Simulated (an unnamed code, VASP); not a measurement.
# Al3BH12O12 in two plane-wave programs, part 2 of 3

Aim: how closely do two programs agree when they are given the same cell, functional and k mesh? Of the first pair: The structure shown is the start of the unnamed-code relaxation below; VASP solves that cell, so the two are compared at the walk's first step.

VASP 6.6.1 and the unnamed code.

So far: Set-up; the unnamed code: relaxation, PBE with D3(BJ).

## 3. VASP: single point, PBE with D3(BJ), start cell, pair 1

Level of this step: PBE with D3(BJ); plane waves and PAW (Al, B, H, O) (VASP).

The same cell, functional, mesh and smearing now go to VASP, with its own data sets.

Lines of VASP's logs that name or quote its potential files are left out.

Input file INCAR:

```
SYSTEM = Al3BH12O12
PREC = Accurate
ENCUT = 520
EDIFF = 1E-06
NELM = 120
ISMEAR = -1
SIGMA = 0.05
LREAL = .FALSE.
ALGO = Normal
GGA = PE
IVDW = 12
NBANDS = 68
LORBIT = 11
LWAVE = .FALSE.
LCHARG = .FALSE.
ISIF = 2
LASPH = .TRUE.
GGA_COMPAT = .FALSE.
EFERMI = MIDGAP
KPAR = 4
```

Input file POSCAR:

```
Al3BH12O12
1.0
    5.0339110000      0.0000000000      0.0000000000
    0.0000000000      5.1096950000      0.0000000000
    0.0000000000      0.0000000000      7.2132150000
Al B H O
3 1 12 12
Direct
    0.7360950561      0.5072449530      0.5010779521
    0.2457590132      0.0008249025      0.4957439921
    0.2611949238      0.0053719449      0.9984040404
    0.7712170517      0.4899020392      0.9973820273
    0.5862580804      0.1878979078      0.7025060254
    0.0743640482      0.3167059873      0.3014270336
    0.4165439159      0.6785119268      0.8041770556
    0.9263620275      0.8260420632      0.2015769667
    0.2113120395      0.4449870296      0.0172360036
    0.7083240049      0.0497049237      0.9783509850
    0.7816979680      0.9610060874      0.4700880259
    0.2906590919      0.5476150729      0.5190100392
    0.0389649320      0.1957510184      0.7564619937
    0.5325759633      0.3175530046      0.2449290642
    0.9749570463      0.6926460386      0.7485559490
    0.4595480532      0.7932449980      0.2623939533
    0.5590220010      0.1881390181      0.5545000392
    0.0684060564      0.3223139542      0.4446889494
    0.4271249531      0.6880700316      0.9354530539
    0.9278719866      0.8121649140      0.0636250271
    0.5710919402      0.1797970329      0.9481440661
    0.0785349602      0.3273469356      0.0522220674
    0.4250730694      0.6750669071      0.5523079514
    0.9155590951      0.8188629654      0.4508900677
    0.1422339410      0.0401290097      0.7526570330
    0.6310580382      0.4742030591      0.2414550239
    0.8648090918      0.5322750184      0.7366360215
    0.3650690288      0.9578499304      0.2517670692
```

Input file KPOINTS:

```
Automatic mesh
0
Gamma
2 2 2
0 0 0
```

PAW data sets: Al, B, H and O (PBE family, release 64).

On the command line:

```console
> mpirun -np 4 vasp_std
```

Numbers of over 12 decimals in the logs are rounded to 6 here.

The log of the run:

```text
[banner, memory and clock lines left out]
running    4 mpi-ranks, on    1 nodes
 distrk:  each k-point on    1 cores,    4 groups
 distr:  one band on    1 cores,    1 groups

 POSCAR found type information on POSCAR AlB H O
 POSCAR found :  4 types and      28 ions
|                                                                             |
|               ----> ADVICE to this user running VASP <----                  |
|                                                                             |
|     You have a (more or less) 'large supercell' and for larger cells it     |
|     might be more efficient to use real-space projection operators.         |
|     Therefore, try LREAL= Auto in the INCAR file.                           |
|     Mind: For very accurate calculation, you might also keep the            |
|     reciprocal projection scheme (i.e. LREAL=.FALSE.).                      |
|                                                                             |

 LDA part: xc-table for (Slater+PW92), standard interpolation
 POSCAR, INCAR and KPOINTS ok, starting setup
 FFT: planning ... GRIDC
 FFT: planning ... GRID_SOFT
 FFT: planning ... GRID
 WAVECAR not read
 entering main loop
       N       E                     dE             d eps       ncg     rms          rms(c)
DAV:   1     0.484299904497E+03    0.48430E+03   -0.51519E+04  1088   0.135E+03
DAV:   2    -0.140864804629E+03   -0.62516E+03   -0.60593E+03  1324   0.307E+02
DAV:   3    -0.174586923830E+03   -0.33722E+02   -0.33529E+02  1352   0.722E+01
DAV:   4    -0.174927766637E+03   -0.34084E+00   -0.34016E+00  1352   0.803E+00
DAV:   5    -0.174932443073E+03   -0.46764E-02   -0.46738E-02  1352   0.912E-01    0.249E+01
DAV:   6    -0.159238178403E+03    0.15694E+02   -0.51016E+01  1256   0.289E+01    0.865E+00
DAV:   7    -0.159290554172E+03   -0.52376E-01   -0.20708E+00  1304   0.609E+00    0.530E+00
DAV:   8    -0.159288469666E+03    0.20845E-02   -0.23043E-01  1304   0.260E+00    0.104E+00
DAV:   9    -0.159294127197E+03   -0.56575E-02   -0.38516E-02  1328   0.962E-01    0.288E-01
DAV:  10    -0.159296795326E+03   -0.26681E-02   -0.94157E-03  1272   0.419E-01    0.170E-01
DAV:  11    -0.159297358709E+03   -0.56338E-03   -0.11281E-03  1264   0.207E-01    0.598E-02
DAV:  12    -0.159297605930E+03   -0.24722E-03   -0.33619E-04  1240   0.851E-02    0.192E-02
DAV:  13    -0.159297627650E+03   -0.21719E-04   -0.54527E-05  1328   0.453E-02    0.945E-03
DAV:  14    -0.159297631057E+03   -0.34076E-05   -0.99491E-06  1272   0.164E-02    0.545E-03
DAV:  15    -0.159297632774E+03   -0.17172E-05   -0.41270E-06  1160   0.965E-03    0.216E-03
DAV:  16    -0.159297632946E+03   -0.17122E-06   -0.28219E-07   912   0.308E-03
   1 F= -.16238948E+03 E0= -.16238948E+03  d E =-.115223E-19
```

OUTCAR, selected parts (step 3):

```text
ion  position               nearest neighbor table
   1  0.736  0.507  0.501-  23 1.82  27 1.82  24 1.87  17 1.90  26 1.95  18 1.96
   2  0.246  0.001  0.496-  28 1.87  17 1.89  18 1.91  24 1.93  25 1.94  23 1.94
   3  0.261  0.005  0.998-  21 1.83  25 1.88  19 1.88  28 1.92  22 1.92  20 2.00
   4  0.771  0.490  0.997-  22 1.80  20 1.89  26 1.90  21 1.91  27 1.95  19 2.06
   5  0.586  0.188  0.703-  17 1.08
   6  0.074  0.317  0.301-  18 1.03
   7  0.417  0.679  0.804-  19 0.95
   8  0.926  0.826  0.202-  20 1.00
   9  0.211  0.445  0.017-  22 0.93
  10  0.708  0.050  0.978-  21 0.98
  11  0.782  0.961  0.470-  24 1.00
  12  0.291  0.548  0.519-  23 0.97
  13  0.039  0.196  0.756-  25 0.95
  14  0.533  0.318  0.245-  26 0.94
  15  0.975  0.693  0.749-  27 0.99
  16  0.460  0.793  0.262-  28 0.97
  17  0.559  0.188  0.555-   5 1.08   2 1.89   1 1.90
  18  0.068  0.322  0.445-   6 1.03   2 1.91   1 1.96
  19  0.427  0.688  0.935-   7 0.95   3 1.88   4 2.06
  20  0.928  0.812  0.064-   8 1.00   4 1.89   3 2.00
  21  0.571  0.180  0.948-  10 0.98   3 1.83   4 1.91
  22  0.079  0.327  0.052-   9 0.93   4 1.80   3 1.92
  23  0.425  0.675  0.552-  12 0.97   1 1.82   2 1.94
  24  0.916  0.819  0.451-  11 1.00   1 1.87   2 1.93
  25  0.142  0.040  0.753-  13 0.95   3 1.88   2 1.94
  26  0.631  0.474  0.241-  14 0.94   4 1.90   1 1.95
  27  0.865  0.532  0.737-  15 0.99   1 1.82   4 1.95
  28  0.365  0.958  0.252-  16 0.97   2 1.87   3 1.92

  LATTYP: Found a simple orthorhombic cell.
 ALAT       =     5.0339110000
 B/A-ratio  =     1.0150546960
 C/A-ratio  =     1.4329246187

 Subroutine GETGRP returns: Found  1 space group operations
 (whereof  1 operations were pure point group operations)

The static configuration has the point symmetry C_1 .

 Found      8 irreducible k-points:

   k-points           NKPTS =      8   k-points in BZ     NKDIM =      8   number of bands    NBANDS=     68

   dimension x,y,z NGX =    40 NGY =   40 NGZ =   54
   dimension x,y,z NGXF=    80 NGYF=   80 NGZF=  108

   ENCUT  =  520.0 eV  38.22 Ry    6.18 a.u.   9.36  9.50 13.41*2*pi/ulx,y,z

   NELECT =      96.0000    total number of electrons

 k-points in reciprocal lattice and weights: Automatic mesh
   0.00000000  0.00000000  0.00000000       0.125
   0.50000000  0.00000000  0.00000000       0.125
   0.00000000  0.50000000  0.00000000       0.125
   0.50000000  0.50000000  0.00000000       0.125
   0.00000000  0.00000000  0.50000000       0.125
   0.50000000  0.00000000  0.50000000       0.125
   0.00000000  0.50000000  0.50000000       0.125
   0.50000000  0.50000000  0.50000000       0.125

 average (electrostatic) potential at core
       1 -75.2883       2 -75.4683       3 -75.5991       4 -32.5007       5 -34.6652
       6 -34.9998       7 -35.6184       8 -35.1949       9 -36.4412      10 -35.5986
      11 -35.1524      12 -35.5289      13 -36.0440      14 -36.3131      15 -35.5854
      16 -35.7482      17 -71.4346      18 -71.4180      19 -71.3065      20 -71.6300
      21 -72.0955      22 -72.3742      23 -71.4929      24 -71.4345      25 -71.5252
      26 -71.8105      27 -71.8442      28 -71.5945

 E-fermi :   4.4048

 k-point     1 :       0.0000    0.0000    0.0000
  band No.  band energies     occupation
    ...
     44       1.5773      2.00000
     45       1.6780      2.00000
     46       1.7947      2.00000
     47       2.0052      2.00000
     48       2.1193      2.00000
     49       6.6719      0.00000
     50       8.7871      0.00000
     51       9.6444      0.00000
     52       9.9537      0.00000
     53      10.0012      0.00000
    ...

 k-point     2 :       0.5000    0.0000    0.0000
  band No.  band energies     occupation
    ...
     44       1.4532      2.00000
     45       1.5093      2.00000
     46       1.5394      2.00000
     47       1.8320      2.00000
     48       1.9227      2.00000
     49       7.1985      0.00000
     50       9.3029      0.00000
     51       9.7020      0.00000
     52       9.9706      0.00000
     53      10.1180      0.00000
    ...

 k-point     3 :       0.0000    0.5000    0.0000
  band No.  band energies     occupation
    ...
     44       1.3386      2.00000
     45       1.5217      2.00000
     46       1.5913      2.00000
     47       1.9973      2.00000
     48       2.1377      2.00000
     49       7.2161      0.00000
     50       9.3013      0.00000
     51       9.7167      0.00000
     52      10.3477      0.00000
     53      10.4924      0.00000
    ...

 Edisp (eV)   -3.09185

  Total       1.54865     2.40873    -4.02084     1.28694    -0.89059    -0.69671
  in kB      13.37315    20.80030   -34.72144    11.11320    -7.69056    -6.01634
  external pressure =       -0.18 kB  Pullay stress =        0.00 kB

  energy-cutoff  :      520.00
  volume of cell :      185.54
      direct lattice vectors                 reciprocal lattice vectors
     5.033911000  0.000000000  0.000000000     0.198652698  0.000000000  0.000000000
     0.000000000  5.109695000  0.000000000     0.000000000  0.195706397  0.000000000
     0.000000000  0.000000000  7.213215000     0.000000000  0.000000000  0.138634437

 POSITION                                       TOTAL-FORCE (eV/Angst)
 -----------------------------------------------------------------------------------
      3.70544      2.59187      3.61438         0.839363     -0.559494     -0.913663
      1.23713      0.00422      3.57591        -0.063405      0.013968      0.802544
      1.31483      0.02745      7.20170        -0.949359     -1.303784      0.307342
      3.88224      2.50325      7.19433         0.027070      0.537874      0.889485
      2.95117      0.96010      5.06733        -0.652762     -0.317053     -2.115359
      0.37434      1.61827      2.17426        -0.191097      0.470866      1.324890
      2.09685      3.46699      5.80070         0.274932     -0.348675     -1.928953
      4.66322      4.22082      1.45402        -0.272198     -0.483925     -0.050799
      1.06373      2.27375      0.12433         2.094469      2.842965     -0.897980
      3.56564      0.25398      7.05706         0.556913     -0.700889      0.301355
      3.93500      4.91045      3.39085         0.080896      0.027858      0.254949
      1.46315      2.79815      3.74373        -0.953923     -1.032115     -0.268119
      0.19615      1.00023      5.45652        -0.931644      1.416078     -0.154466
      2.68094      1.62260      1.76673        -1.000437     -1.788238     -0.358774
      4.90785      3.53921      5.39949        -0.368514     -0.226360     -0.050738
      2.31332      4.05324      1.89270         0.462348     -0.819894     -0.429913
      2.81407      0.96133      3.99973         1.077464     -0.036255      2.484615
      0.34435      1.64693      3.20764        -0.034945     -0.390182     -2.181085
      2.15011      3.51583      6.74762         0.750816     -0.598525      1.918509
      4.67082      4.14992      0.45894        -0.530135     -0.696332     -0.748584
      2.87483      0.91871      6.83917         1.878214      2.329882     -0.668317
      0.39534      1.67264      0.37669        -3.677230     -1.823399      0.833073
      2.13978      3.44939      3.98392        -0.409706      1.658303      0.435180
      4.60884      4.18414      3.25237         0.068232      0.615338     -0.721460
      0.71599      0.20505      5.42908         0.585817     -1.551857     -0.149075
      3.17669      2.42303      1.74167         1.652592      1.675566     -1.013749
      4.35337      2.71976      5.31351         0.332601     -0.009901      3.331772
      1.83772      4.89432      1.81605        -0.646373      1.098180     -0.232679
 -----------------------------------------------------------------------------------
    total drift:                               -0.000621     -0.000598     -0.001412

  FREE ENERGIE OF THE ION-ELECTRON SYSTEM (eV)
  ---------------------------------------------------
  free  energy   TOTEN  =      -162.3894807764 eV

  energy  without entropy=     -162.3894807764  energy(sigma->0) =     -162.38948078

 total charge
# of ion       s       p       d       tot
------------------------------------------
    1        0.310   0.411   0.000   0.721
    2        0.301   0.387   0.000   0.689
    3        0.306   0.394   0.000   0.701
    4        0.501   0.698   0.000   1.199
    5        0.505   0.082   0.000   0.587
    6        0.548   0.100   0.000   0.648
    7        0.639   0.157   0.000   0.796
    8        0.580   0.121   0.000   0.701
    9        0.649   0.178   0.000   0.827
   10        0.593   0.134   0.000   0.727
   11        0.577   0.124   0.000   0.701
   12        0.610   0.149   0.000   0.759
   13        0.637   0.153   0.000   0.789
   14        0.653   0.157   0.000   0.810
   15        0.586   0.118   0.000   0.704
   16        0.608   0.140   0.000   0.748
   17        1.549   3.618   0.000   5.167
   18        1.553   3.620   0.000   5.173
   19        1.559   3.619   0.000   5.178
   20        1.552   3.567   0.000   5.119
   21        1.558   3.606   0.000   5.164
   22        1.556   3.638   0.000   5.194
   23        1.556   3.695   0.000   5.251
   24        1.552   3.661   0.000   5.213
   25        1.553   3.685   0.000   5.239
   26        1.558   3.607   0.000   5.165
   27        1.555   3.596   0.000   5.151
   28        1.550   3.681   0.000   5.231
--------------------------------------------------
tot         27.256  47.095   0.000  74.351

[... 3 further parts left out ...]
```

The run ends at a pressure of -0.02 GPa, with forces up to 4.2 eV/Å.

## 4. Side by side

Known differences besides the potentials themselves: the cutoff is 420 eV in the unnamed code and 520 eV in VASP. Total energies have different zeros and are not compared.

Forces on 8 of the 28 atoms, those with the largest forces and the largest differences (eV/Å; atoms numbered as in POSCAR):

| atom | unnamed code x, y, z | VASP x, y, z |
| --- | --- | --- |
| H5 | -0.663, -0.316, -2.197 | -0.653, -0.317, -2.115 |
| H9 | 1.950, 2.710, -0.854 | 2.094, 2.843, -0.898 |
| H14 | -0.905, -1.646, -0.359 | -1.000, -1.788, -0.359 |
| O17 | 1.085, -0.033, 2.549 | 1.077, -0.036, 2.485 |
| O21 | 1.936, 2.279, -0.654 | 1.878, 2.330, -0.668 |
| O22 | -3.552, -1.707, 0.792 | -3.677, -1.823, 0.833 |
| O26 | 1.568, 1.549, -1.018 | 1.653, 1.676, -1.014 |
| O27 | 0.371, 0.044, 3.335 | 0.333, -0.010, 3.332 |

The forces differ by 63 meV/Å r.m.s., which is 5.4 % of the r.m.s. force of 1.163 eV/Å (both taken over all components).

## 5. The unnamed code: relaxation, PBE with D3(BJ)

This run makes the geometry at which the two programs are then compared. The cell compared in this pair holds 193.61 Å³, against 185.54 Å³ for the pair before.

The structure compared here is the end of the unnamed-code relaxation.

This is the run of step 2 again, met here at its other cell.

(Part 2 of 3 ends here.)

[Lines on the potential files, build, host, timing and source positions are cut from VASP's logs without a mark.]

[Logs are printed without paths, hosts, clocks, repeated set-up lines and the standing remarks that a program may print on its own settings, such as how far it seeks lower states.]

[Hosts, paths, dates, database ids (printed as entryN), source tags and the programs' standing remarks are cut or masked in the printed files.]

[VASP runs that did not converge can be left out without a line of their own.]
